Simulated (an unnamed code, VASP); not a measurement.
# Cross-check of CaSe between VASP and the unnamed code

One calculation is typed for both programs; each brings its own data sets and cutoff. How far apart do they land? The cell is a member of a volume series, scaled by 1.02 from a relaxed one, so a pressure remains.

Main program and level: unnamed code; plane waves, with VASP 6.6.1 beside it; single point at PBEsol.

### 1. The starting structure

Symmetry: Fm-3m, No. 225, cubic system. The conventional cell has a = 5.914 Å, b = 5.914 Å, c = 5.914 Å, α = 90.00°, β = 90.00°, γ = 90.00°. Ca has 6 Se at 2.96 Å nearest. Nearest to Se lie 6 Ca at 2.96 Å. Farther neighbours and most contacts between anions are not listed.

As a file:

```cif
data_structure
_symmetry_space_group_name_H-M 'P 1'
_symmetry_Int_Tables_number 1
_cell_length_a 4.1820
_cell_length_b 4.1820
_cell_length_c 4.1820
_cell_angle_alpha 60.000
_cell_angle_beta 60.000
_cell_angle_gamma 60.000
_cell_volume 51.72
loop_
_atom_site_label
_atom_site_type_symbol
_atom_site_fract_x
_atom_site_fract_y
_atom_site_fract_z
_atom_site_occupancy
Ca1 Ca 0.00000 0.00000 0.00000 1
Se2 Se 0.50000 0.50000 0.50000 1
```

### 2. The unnamed code: single point, PBEsol

The unnamed code runs on its default PAW (the set named soft_2) files.

A single point gives forces, pressure and levels at one fixed geometry, so differences don't come from the geometry; what else differs is listed under the comparison.

Input file input.yaml:

```yaml
crystal:
  lattice:
    - [0.0, 2.95713103, 2.95713103]
    - [2.95713103, 0.0, 2.95713103]
    - [2.95713103, 2.95713103, 0.0]
  atoms:
    - { symbol: Ca, position: [0.0, 0.0, 0.0] }
    - { symbol: Se, position: [0.5, 0.5, 0.5] }
hamiltonian:
  xc: pbesol
  pseudopotentials: { kind: paw }
kpoints:
  mp_grid: { grid: [10, 10, 10] }
scf:
  occupations: { method: gaussian, width: 0.05 }
  n_extra_bands: 4
output:
  forces: true
  stress: true
  eigenvalues: true
```

On the command line:

```bash
dft run input.yaml --threads 2 --pin off --max-ram 4608MiB --backend cpu --events-out ev --progress --plain --runs-dir out
```

Numbers of over 12 decimals in the logs are rounded to 6 here.

The program printed:

```text
scf.n_extra_bands = 4 over 13 filled bands (N_el = 26.0): the run solves 17 bands
Engine: dft, aarch64-unknown-linux-gnu
Pseudopotentials: kind: paw
Pseudopotential: Ca, paw, valence charge 10, recommended cutoff 420 eV (normal), Ca.paw
Pseudopotential: Se, paw, valence charge 16, recommended cutoff 420 eV (normal), Se.paw
Functional definition: PBEsol
  exchange = pbesol_x
  correlation = pbesol_c
Crystal: 2 atoms, lattice volume = 51.718 Å³
Basis set: ecut = 420 eV, 965 PW (Γ), exchange–correlation on 60×60×60 points (8 copies of the dense FFT grid, shifted against one another)
Bands: 17, of which v1, the nominal top of the filled ones, is band 13 counted from 1 (12 counted from 0)
Symmetry: 48 space group operations
Space group: Fm-3m (ITA 225), of the structure as read, at distance tolerance 3.7e-5 Å
k-points: 47 of 1000
Non-local potential: Ca, projectors of the file, l = 0: 3, l = 1: 2, l = 2: 2
Non-local potential: Se, projectors of the file, l = 0: 2, l = 1: 2, l = 2: 3, l = 3: 1
PAW form: soft (Blöchl's): semilocal exchange-correlation on the pseudo side does not see the compensation charge
PAW frozen core: Ca, regenerated for the run's functional, and the local potential with it (the file was generated under x = pbe(κ = 0.804, μ = 0.219515), c = pbe(β = 0.066725))
PAW frozen core: Se, regenerated for the run's functional, and the local potential with it (the file was generated under x = pbe(κ = 0.804, μ = 0.219515), c = pbe(β = 0.066725))
PAW one-centre angular grid: Ca, 110 points (default); XC on 64 Gauss nodes
PAW one-centre angular grid: Se, 590 points (default); XC on 64 Gauss nodes
Initial density: superposition of atomic densities (neutral atoms: chi_scale 0, normalization atom), corrected by the library's trained network
Initial wavefunctions: pseudopotential atomic-orbital guess
Functional: x = pbesol(κ = 0.804, μ = 0.123457), c = pbesol(β = 0.046)
SCF iter   1: F=—  HF=-7222.037648 eV  |F-HF|=—  |Δ(HF+E_count)|=         —  Δρ=2.79e-3  dr2=5.41e-3  ethr=1.77e-3  ⟨swp⟩=6.8  Hψ=4614  notcnv=0
preconditioner: auto → none  [insulator: Δε(μ)=1.897 eV  Ē_g=8.864 eV  σ=0.050 eV  W_gap=1.00  n_scr=14 (ndim 8)  ℏωp=14.6 eV  f_vac=0.000  D(μ)=0.00/eV (n_scr^D=0)  ε∞_Penn≈3.7]
SCF iter   2: F=—  HF=-7222.035594 eV  |F-HF|=—  |Δ(HF+E_count)|=   2.05e-3  Δρ=9.99e-4  dr2=3.56e-4  ethr=2.08e-5  ⟨swp⟩=2.2  Hψ=1649  notcnv=0
SCF iter   3: F=—  HF=-7222.035621 eV  |F-HF|=—  |Δ(HF+E_count)|=   2.73e-5  Δρ=3.51e-4  dr2=3.42e-5  ethr=1.37e-6  ⟨swp⟩=2.1  Hψ=1307  notcnv=0
SCF iter   4: F=—  HF=-7222.035632 eV  |F-HF|=—  |Δ(HF+E_count)|=   1.14e-5  Δρ=6.09e-5  dr2=1.23e-6  ethr=1.32e-7  ⟨swp⟩=2.0  Hψ=946  notcnv=0
SCF iter   5: F=—  HF=-7222.035633 eV  |F-HF|=—  |Δ(HF+E_count)|=   8.70e-8  Δρ=1.15e-5  dr2=1.22e-7  ethr=4.74e-9  ⟨swp⟩=2.0  Hψ=1410  notcnv=0
SCF iter   6: F=-7222.035632 eV  HF=-7222.035632 eV  |F-HF|=6.18e-11  |Δ(HF+E_count)|=   3.76e-8  Δρ=3.08e-6  dr2=3.39e-9  ethr=3.85e-10  ⟨swp⟩=4.7  Hψ=2935  notcnv=0
SCF 1 converged in 6 iterations: F = -7222.035632 eV  dr2 = 3.39e-9
  greatest PAW one-centre occupation: 1.000 electrons in one spin orbital (limit 2), on the Se atom at site 1 (counted from 0), in its partial waves of l = 2
SCF converged after 6 iterations
Free energy (F): -7222.035632 eV
Harris-Foulkes:  -7222.035632 eV  (|F-HF|=6.18e-11)
Internal energy: -7222.035632 eV  (E = F + TS)
E sigma→0 (E₀):  -7222.035632 eV
Fermi energy:    7.944153 eV
--- Per-component energies (eV) ---
  E_band       = -513.377672
  E_kinetic    = 397.982766
  E_local      = -3205.797205  (includes V_loc(G=0)·N_el)
  E_nonlocal   = -529.149793
  E_hartree    = 1469.814587
  E_xc         = -240.467049
  E_vxc        = -270.159683  (∫ρ·V_xc dr)
  E_paw        = -2704.033934  (= ΣΔE_a)
  E_vpaw       = 154.115383  (= ΣTr[D̂ρ^β])
  E_aug_tail   = -0.000594  (compensation charges beyond the density's cutoff)
  E_ewald      = -2411.511656
  E_core_change = 1.127245  (= ΣΔE_core)
  E_smearing   = -0.000000  (= −TS)
  E_closure    = -0.000000  (closes the sum)
  Σ components = -7222.035632   (vs F -7222.035632, Δ=0.00e0)
--- Forces (eV/Å), atoms counted from 1 ---
  atom   1  Ca    -0.00000000     0.00000000     0.00000000
  atom   2  Se     0.00000000    -0.00000000    -0.00000000
  max |Σ_I F_I| component: 1.21e-29 eV/Å
--- Stress (GPa, compression-positive) ---
       -1.159593      -0.000000       0.000000
        0.000000      -1.159593      -0.000000
        0.000000      -0.000000      -1.159593
  P = ⅓ Tr σ = -1.1596 GPa (-11.596 kbar)
--- Band table (eV; the first three rows and the last of 47) ---
  k-point 0: bands = [... 9 lower, -4.8516, 6.9749, 6.9749, 6.9749, 10.1624, 10.6328, 10.6328, 10.6328]
  k-point 1: bands = [... 9 lower, -4.7908, 6.4264, 6.8122, 6.8122, 10.4691, 10.7752, 10.7752, 10.9419]
  k-point 2: bands = [... 9 lower, -4.6262, 5.4213, 6.4550, 6.4550, 10.5437, 11.1331, 11.1331, 12.0874]
  k-point 46: bands = [... 9 lower, -4.1863, 4.7655, 5.1970, 5.3420, 10.6628, 11.9468, 12.1560, 12.7361]
```

The job ended after 1.2 s (2 threads of Arm Neoverse V1, shared host; peak memory 0.39 GiB; 2.3 s of CPU time).

The run ends at a pressure of -1.16 GPa.

### 3. VASP: single point, PBEsol

The same cell, functional, mesh and smearing now go to VASP, with its own data sets and cutoff.

Lines of VASP's logs that name or quote its potential files are left out.

The input asks for a relaxation, which ended at its first step since no free force or stress exceeded the threshold; so it serves as a single point.

Input file INCAR:

```
SYSTEM = CaSe
PREC = Accurate
ENCUT = 400
EDIFF = 1E-08
NELM = 100
ISMEAR = 0
SIGMA = 0.05
LREAL = .FALSE.
ALGO = Normal
GGA = PS
NBANDS = 14
LORBIT = 11
LWAVE = .FALSE.
LCHARG = .FALSE.
KPAR = 16
IBRION = 2
NSW = 30
ISIF = 4
EDIFFG = -0.002
```

Input file POSCAR:

```
CaSe
1.0
    0.0000000000      2.9571310333      2.9571310333
    2.9571310333      0.0000000000      2.9571310333
    2.9571310333      2.9571310333      0.0000000000
Ca Se
1 1
Direct
    0.0000000000      0.0000000000      0.0000000000
    0.5000000000      0.5000000000      0.5000000000
```

Input file KPOINTS:

```
Automatic mesh
0
Gamma
10 10 10
0 0 0
```

PAW data sets: Ca_sv and Se (PBE family, release 64).

On the command line:

```bash
mpirun -np 16 vasp_std
```

The program printed:

```text
[banner, memory and clock lines left out]
running   16 mpi-ranks, on    1 nodes
 distrk:  each k-point on    1 cores,   16 groups
 distr:  one band on    1 cores,    1 groups

 POSCAR found type information on POSCAR CaSe
 POSCAR found :  2 types and       2 ions
|                                                                             |
|           W    W    AA    RRRRR   N    N  II  N    N   GGGG   !!!           |
|           W    W   A  A   R    R  NN   N  II  NN   N  G    G  !!!           |
|           W    W  A    A  R    R  N N  N  II  N N  N  G       !!!           |
|           W WW W  AAAAAA  RRRRR   N  N N  II  N  N N  G  GGG   !            |
|           WW  WW  A    A  R   R   N   NN  II  N   NN  G    G                |
|           W    W  A    A  R    R  N    N  II  N    N   GGGG   !!!           |
|                                                                             |
|     For optimal performance we recommend to set                             |
|       NCORE = 2 up to number-of-cores-per-socket                            |
|     NCORE specifies how many cores store one orbital (NPAR=cpu/NCORE).      |
|     This setting can greatly improve the performance of VASP for DFT.       |
|     The default, NCORE=1 might be grossly inefficient on modern             |
|     multi-core architectures or massively parallel machines. Do your        |
|     Unfortunately you need to use the default for GW and RPA                |
|     calculations (for HF NCORE is supported but not extensively tested      |
|     yet).                                                                   |
|                                                                             |

|                                                                             |
|               ----> ADVICE to this user running VASP <----                  |
|                                                                             |
|     You enforced a specific xc type in the INCAR file but a different       |
|     [... a line on the potential file left out ...]
|     I HOPE YOU KNOW WHAT YOU ARE DOING!                                     |
|                                                                             |

 LDA part: xc-table for (Slater+PW92), standard interpolation
 POSCAR, INCAR and KPOINTS ok, starting setup
 FFT: planning ... GRIDC
 FFT: planning ... GRID_SOFT
 FFT: planning ... GRID
 WAVECAR not read
 entering main loop
       N       E                     dE             d eps       ncg     rms          rms(c)
DAV:   1     0.932391787680E+02    0.93239E+02   -0.65331E+03  1316   0.863E+02
DAV:   2    -0.627640463656E+01   -0.99516E+02   -0.94903E+02  1670   0.232E+02
DAV:   3    -0.100559725673E+02   -0.37796E+01   -0.37548E+01  1794   0.439E+01
DAV:   4    -0.102193063994E+02   -0.16333E+00   -0.16327E+00  1842   0.799E+00
DAV:   5    -0.102207188920E+02   -0.14125E-02   -0.14124E-02  1740   0.812E-01    0.429E+00
DAV:   6    -0.100845143256E+02    0.13620E+00   -0.20531E-01  1574   0.243E+00    0.252E+00
DAV:   7    -0.100691699899E+02    0.15344E-01   -0.90978E-02  1758   0.194E+00    0.728E-01
DAV:   8    -0.100698059136E+02   -0.63592E-03   -0.94150E-03  1538   0.773E-01    0.791E-02
DAV:   9    -0.100698841880E+02   -0.78274E-04   -0.55278E-04  1708   0.220E-01    0.531E-02
DAV:  10    -0.100699329304E+02   -0.48742E-04   -0.88542E-05  1648   0.618E-02    0.137E-02
DAV:  11    -0.100699356465E+02   -0.27160E-05   -0.29225E-05  1550   0.533E-02    0.589E-03
DAV:  12    -0.100699351966E+02    0.44985E-06   -0.14792E-06  1552   0.918E-03    0.331E-03
DAV:  13    -0.100699348112E+02    0.38539E-06   -0.58001E-07  1592   0.550E-03    0.114E-03
DAV:  14    -0.100699348411E+02   -0.29856E-07   -0.94223E-09  1262   0.760E-04    0.847E-04
DAV:  15    -0.100699348676E+02   -0.26532E-07   -0.34399E-09   754   0.515E-04    0.191E-04
DAV:  16    -0.100699348851E+02   -0.17531E-07   -0.23045E-09   706   0.314E-04    0.775E-05
DAV:  17    -0.100699348857E+02   -0.59822E-09   -0.20926E-10   658   0.121E-04
   1 F= -.10069935E+02 E0= -.10069935E+02  d E =-.100699E+02
 curvature:   0.00 expect dE= 0.000E+00 dE for cont linesearch  0.000E+00
 trial: gam= 0.00000 g(F)=  0.103E-62 g(S)=  0.408E-33 ort = 0.000E+00 (trialstep = 0.100E+01)
 search vector abs. value=  0.100E-09
 reached required accuracy - stopping structural energy minimisation
```

Hardware: 16 MPI ranks of Intel Xeon 6975P-C (Granite Rapids), shared host.

OUTCAR, selected parts (step 3):

```text
ion  position               nearest neighbor table
   1  0.000  0.000  0.000-   2 2.96   2 2.96   2 2.96   2 2.96   2 2.96   2 2.96
   2  0.500  0.500  0.500-   1 2.96   1 2.96   1 2.96   1 2.96   1 2.96   1 2.96

  LATTYP: Found a face centered cubic cell.
 ALAT       =     5.9142620666

 Subroutine GETGRP returns: Found 48 space group operations
 (whereof 48 operations were pure point group operations)

The static configuration has the point symmetry O_h .

 Found     47 irreducible k-points:

   k-points           NKPTS =     47   k-points in BZ     NKDIM =     47   number of bands    NBANDS=     14

   dimension x,y,z NGX =    28 NGY =   28 NGZ =   28
   dimension x,y,z NGXF=    56 NGYF=   56 NGZF=   56

   ENCUT  =  400.0 eV  29.40 Ry    5.42 a.u.   6.82  6.82  6.82*2*pi/ulx,y,z

   NELECT =      16.0000    total number of electrons

 k-points in reciprocal lattice and weights: Automatic mesh
   0.00000000  0.00000000  0.00000000       0.001
   0.10000000  0.00000000  0.00000000       0.008
   0.20000000  0.00000000  0.00000000       0.008
   0.30000000  0.00000000  0.00000000       0.008
   0.40000000  0.00000000  0.00000000       0.008
   0.50000000  0.00000000  0.00000000       0.004
   0.10000000  0.10000000  0.00000000       0.006
   0.20000000  0.10000000  0.00000000       0.024
   0.30000000  0.10000000  0.00000000       0.024
[...]
-0.30000000  0.40000000  0.20000000       0.024
  -0.30000000  0.50000000  0.20000000       0.012

 average (electrostatic) potential at core
       1 -45.9925       2 -54.0990

 E-fermi :   2.6911

 k-point     1 :       0.0000    0.0000    0.0000
  band No.  band energies     occupation
    ...
      4     -18.2668      2.00000
      5      -9.4804      2.00000
      6       2.3463      2.00000
      7       2.3463      2.00000
      8       2.3463      2.00000
      9       5.5308      0.00000
     10       5.9947      0.00000
     11       5.9947      0.00000
     12       5.9947      0.00000
     13       6.5970      0.00000
    ...

 k-point     2 :       0.1000    0.0000    0.0000
  band No.  band energies     occupation
    ...
      4     -18.2676      2.00000
      5      -9.4191      2.00000
      6       1.7960      2.00000
      7       2.1823      2.00000
      8       2.1823      2.00000
      9       5.8343      0.00000
     10       6.1378      0.00000
     11       6.1378      0.00000
     12       6.3086      0.00000
     13       6.8639      0.00000
    ...

 k-point     3 :       0.2000    0.0000    0.0000
  band No.  band energies     occupation
    ...
      4     -18.2696      2.00000
      5      -9.2533      2.00000
      6       0.7883      2.00000
      7       1.8226      2.00000
      8       1.8226      2.00000
      9       5.9080      0.00000
     10       6.4968      0.00000
     11       6.4968      0.00000
     12       7.4569      0.00000
     13       7.5691      0.00000
    ...

  Total       -0.3190682     -0.3190682     -0.3190682      0.0000000      0.0000000      0.0000000
  in kB       -9.8844487     -9.8844487     -9.8844487      0.0000000      0.0000000      0.0000000
  external PRESSURE =      -9.8844487 kB  Pullay stress =       0.0000000 kB

  energy-cutoff  :      400.00
  volume of cell :       51.72
      direct lattice vectors                 reciprocal lattice vectors
     0.000000000  2.957131033  2.957131033    -0.169082802  0.169082802  0.169082802
     2.957131033  0.000000000  2.957131033     0.169082802 -0.169082802  0.169082802
     2.957131033  2.957131033  0.000000000     0.169082802  0.169082802 -0.169082802

 POSITION                                       TOTAL-FORCE (eV/Angst)
 -----------------------------------------------------------------------------------
      0.00000      0.00000      0.00000         0.000000      0.000000     -0.000000
      2.95713      2.95713      2.95713        -0.000000      0.000000      0.000000
 -----------------------------------------------------------------------------------
    total drift:                                0.000000      0.000000      0.000000

  FREE ENERGIE OF THE ION-ELECTRON SYSTEM (eV)
  ---------------------------------------------------
  free  energy   TOTEN  =       -10.0699348857 eV

  energy  without entropy=      -10.0699348857  energy(sigma->0) =      -10.06993489

 reached required accuracy - stopping structural energy minimisation

 total charge
# of ion       s       p       d       tot
------------------------------------------
    1        2.033   5.850   0.242   8.125
    2        1.432   2.477   0.005   3.914
--------------------------------------------------
tot          3.465   8.326   0.247  12.039

[... 3 further parts left out ...]
```

The run keeps the 48 symmetry operations of its start, so it cannot find a distortion of lower symmetry.

### 4. Side by side

Known differences besides the PAW data sets themselves: the data sets hold 26 valence electrons in the unnamed code (default PAW (the set named soft_2) files) and 16 in VASP; the cutoff is 420 eV in the unnamed code and 400 eV in VASP; the unnamed code makes its cores anew for this functional, VASP keeps those of its PBE data sets; VASP leaves aspherical gradient terms in its spheres out (LASPH is not set), the unnamed code keeps them. Total energies have different zeros and are not compared.

The two programs side by side:

```csv
quantity,unnamed code,VASP,difference
pressure (GPa),-1.16,-0.99,-0.17
gap on the k mesh (eV),1.939,1.926,+0.013
```

### 5. VASP: single point, PBEsol

With cell and atoms fixed, the geometry can't cause a difference; cores, projectors, grids and the points listed under the comparison can. The cell compared in this pair holds 49.94 Å³, against 51.72 Å³ for the pair before.

The input asks for a relaxation, which ended at its first step since no free force or stress exceeded the threshold; so it serves as a single point.

INCAR is that of step 3.

Input file POSCAR:

```
CaSe
1.0
    0.0000000000      2.9229132222      2.9229132222
    2.9229132222      0.0000000000      2.9229132222
    2.9229132222      2.9229132222      0.0000000000
Ca Se
1 1
Direct
    0.0000000000      0.0000000000      0.0000000000
    0.5000000000      0.5000000000      0.5000000000
```

KPOINTS is that of step 3.

On the command line:

```bash
mpirun -np 16 vasp_std
```

The program printed:

```text
[banner, memory and clock lines left out]
running   16 mpi-ranks, on    1 nodes
[...]
[... a notice as in an earlier step ...]

 [... a notice as in an earlier step ...]

 LDA part: xc-table for (Slater+PW92), standard interpolation
 POSCAR, INCAR and KPOINTS ok, starting setup
[...]
entering main loop
       N       E                     dE             d eps       ncg     rms          rms(c)
DAV:   1     0.935877006350E+02    0.93588E+02   -0.66697E+03  1316   0.878E+02
DAV:   2    -0.614044892777E+01   -0.99728E+02   -0.95587E+02  1688   0.233E+02
DAV:   3    -0.100252845543E+02   -0.38848E+01   -0.38577E+01  1768   0.446E+01
DAV:   4    -0.102165246958E+02   -0.19124E+00   -0.19116E+00  1832   0.849E+00
[...]
DAV:  15    -0.100705147792E+02   -0.38186E-07   -0.42990E-09   742   0.678E-04    0.501E-04
DAV:  16    -0.100705148266E+02   -0.47407E-07   -0.48393E-09   808   0.626E-04    0.797E-05
DAV:  17    -0.100705148245E+02    0.20707E-08   -0.48566E-10   658   0.232E-04
   1 F= -.10070515E+02 E0= -.10070515E+02  d E =-.100705E+02
[...]
reached required accuracy - stopping structural energy minimisation
```

Hardware: 16 MPI ranks of Intel Xeon 6975P-C (Granite Rapids), shared host.

OUTCAR, selected parts (step 5):

```text
  Total        0.2533758      0.2533758      0.2533758      0.0000000      0.0000000     -0.0000000
  in kB        8.1282675      8.1282675      8.1282675      0.0000000      0.0000000     -0.0000000
  external PRESSURE =       8.1282675 kB  Pullay stress =       0.0000000 kB

 POSITION                                       TOTAL-FORCE (eV/Angst)
 -----------------------------------------------------------------------------------
      0.00000      0.00000      0.00000        -0.000000      0.000000     -0.000000
      2.92291      2.92291      2.92291         0.000000     -0.000000      0.000000
 -----------------------------------------------------------------------------------
    total drift:                                0.000000      0.000000      0.000000

  FREE ENERGIE OF THE ION-ELECTRON SYSTEM (eV)
  ---------------------------------------------------
  free  energy   TOTEN  =       -10.0705148245 eV

  energy  without entropy=      -10.0705148245  energy(sigma->0) =      -10.07051482

[... 2 parts as in an earlier step ...]

[... 2 further parts left out ...]
[key lines of the parts left out:]
E-fermi :   2.9343
```

(Part 1 of 2 ends here.)

[Lines on the potential files, build, host, timing and source positions are cut from VASP's logs without a mark.]

[Logs are printed without paths, hosts, clocks, repeated set-up lines and the standing remarks that a program may print on its own settings, such as how far it seeks lower states.]

[Hosts, paths, dates, database ids (printed as entryN), source tags and the programs' standing remarks are cut or masked in the printed files.]
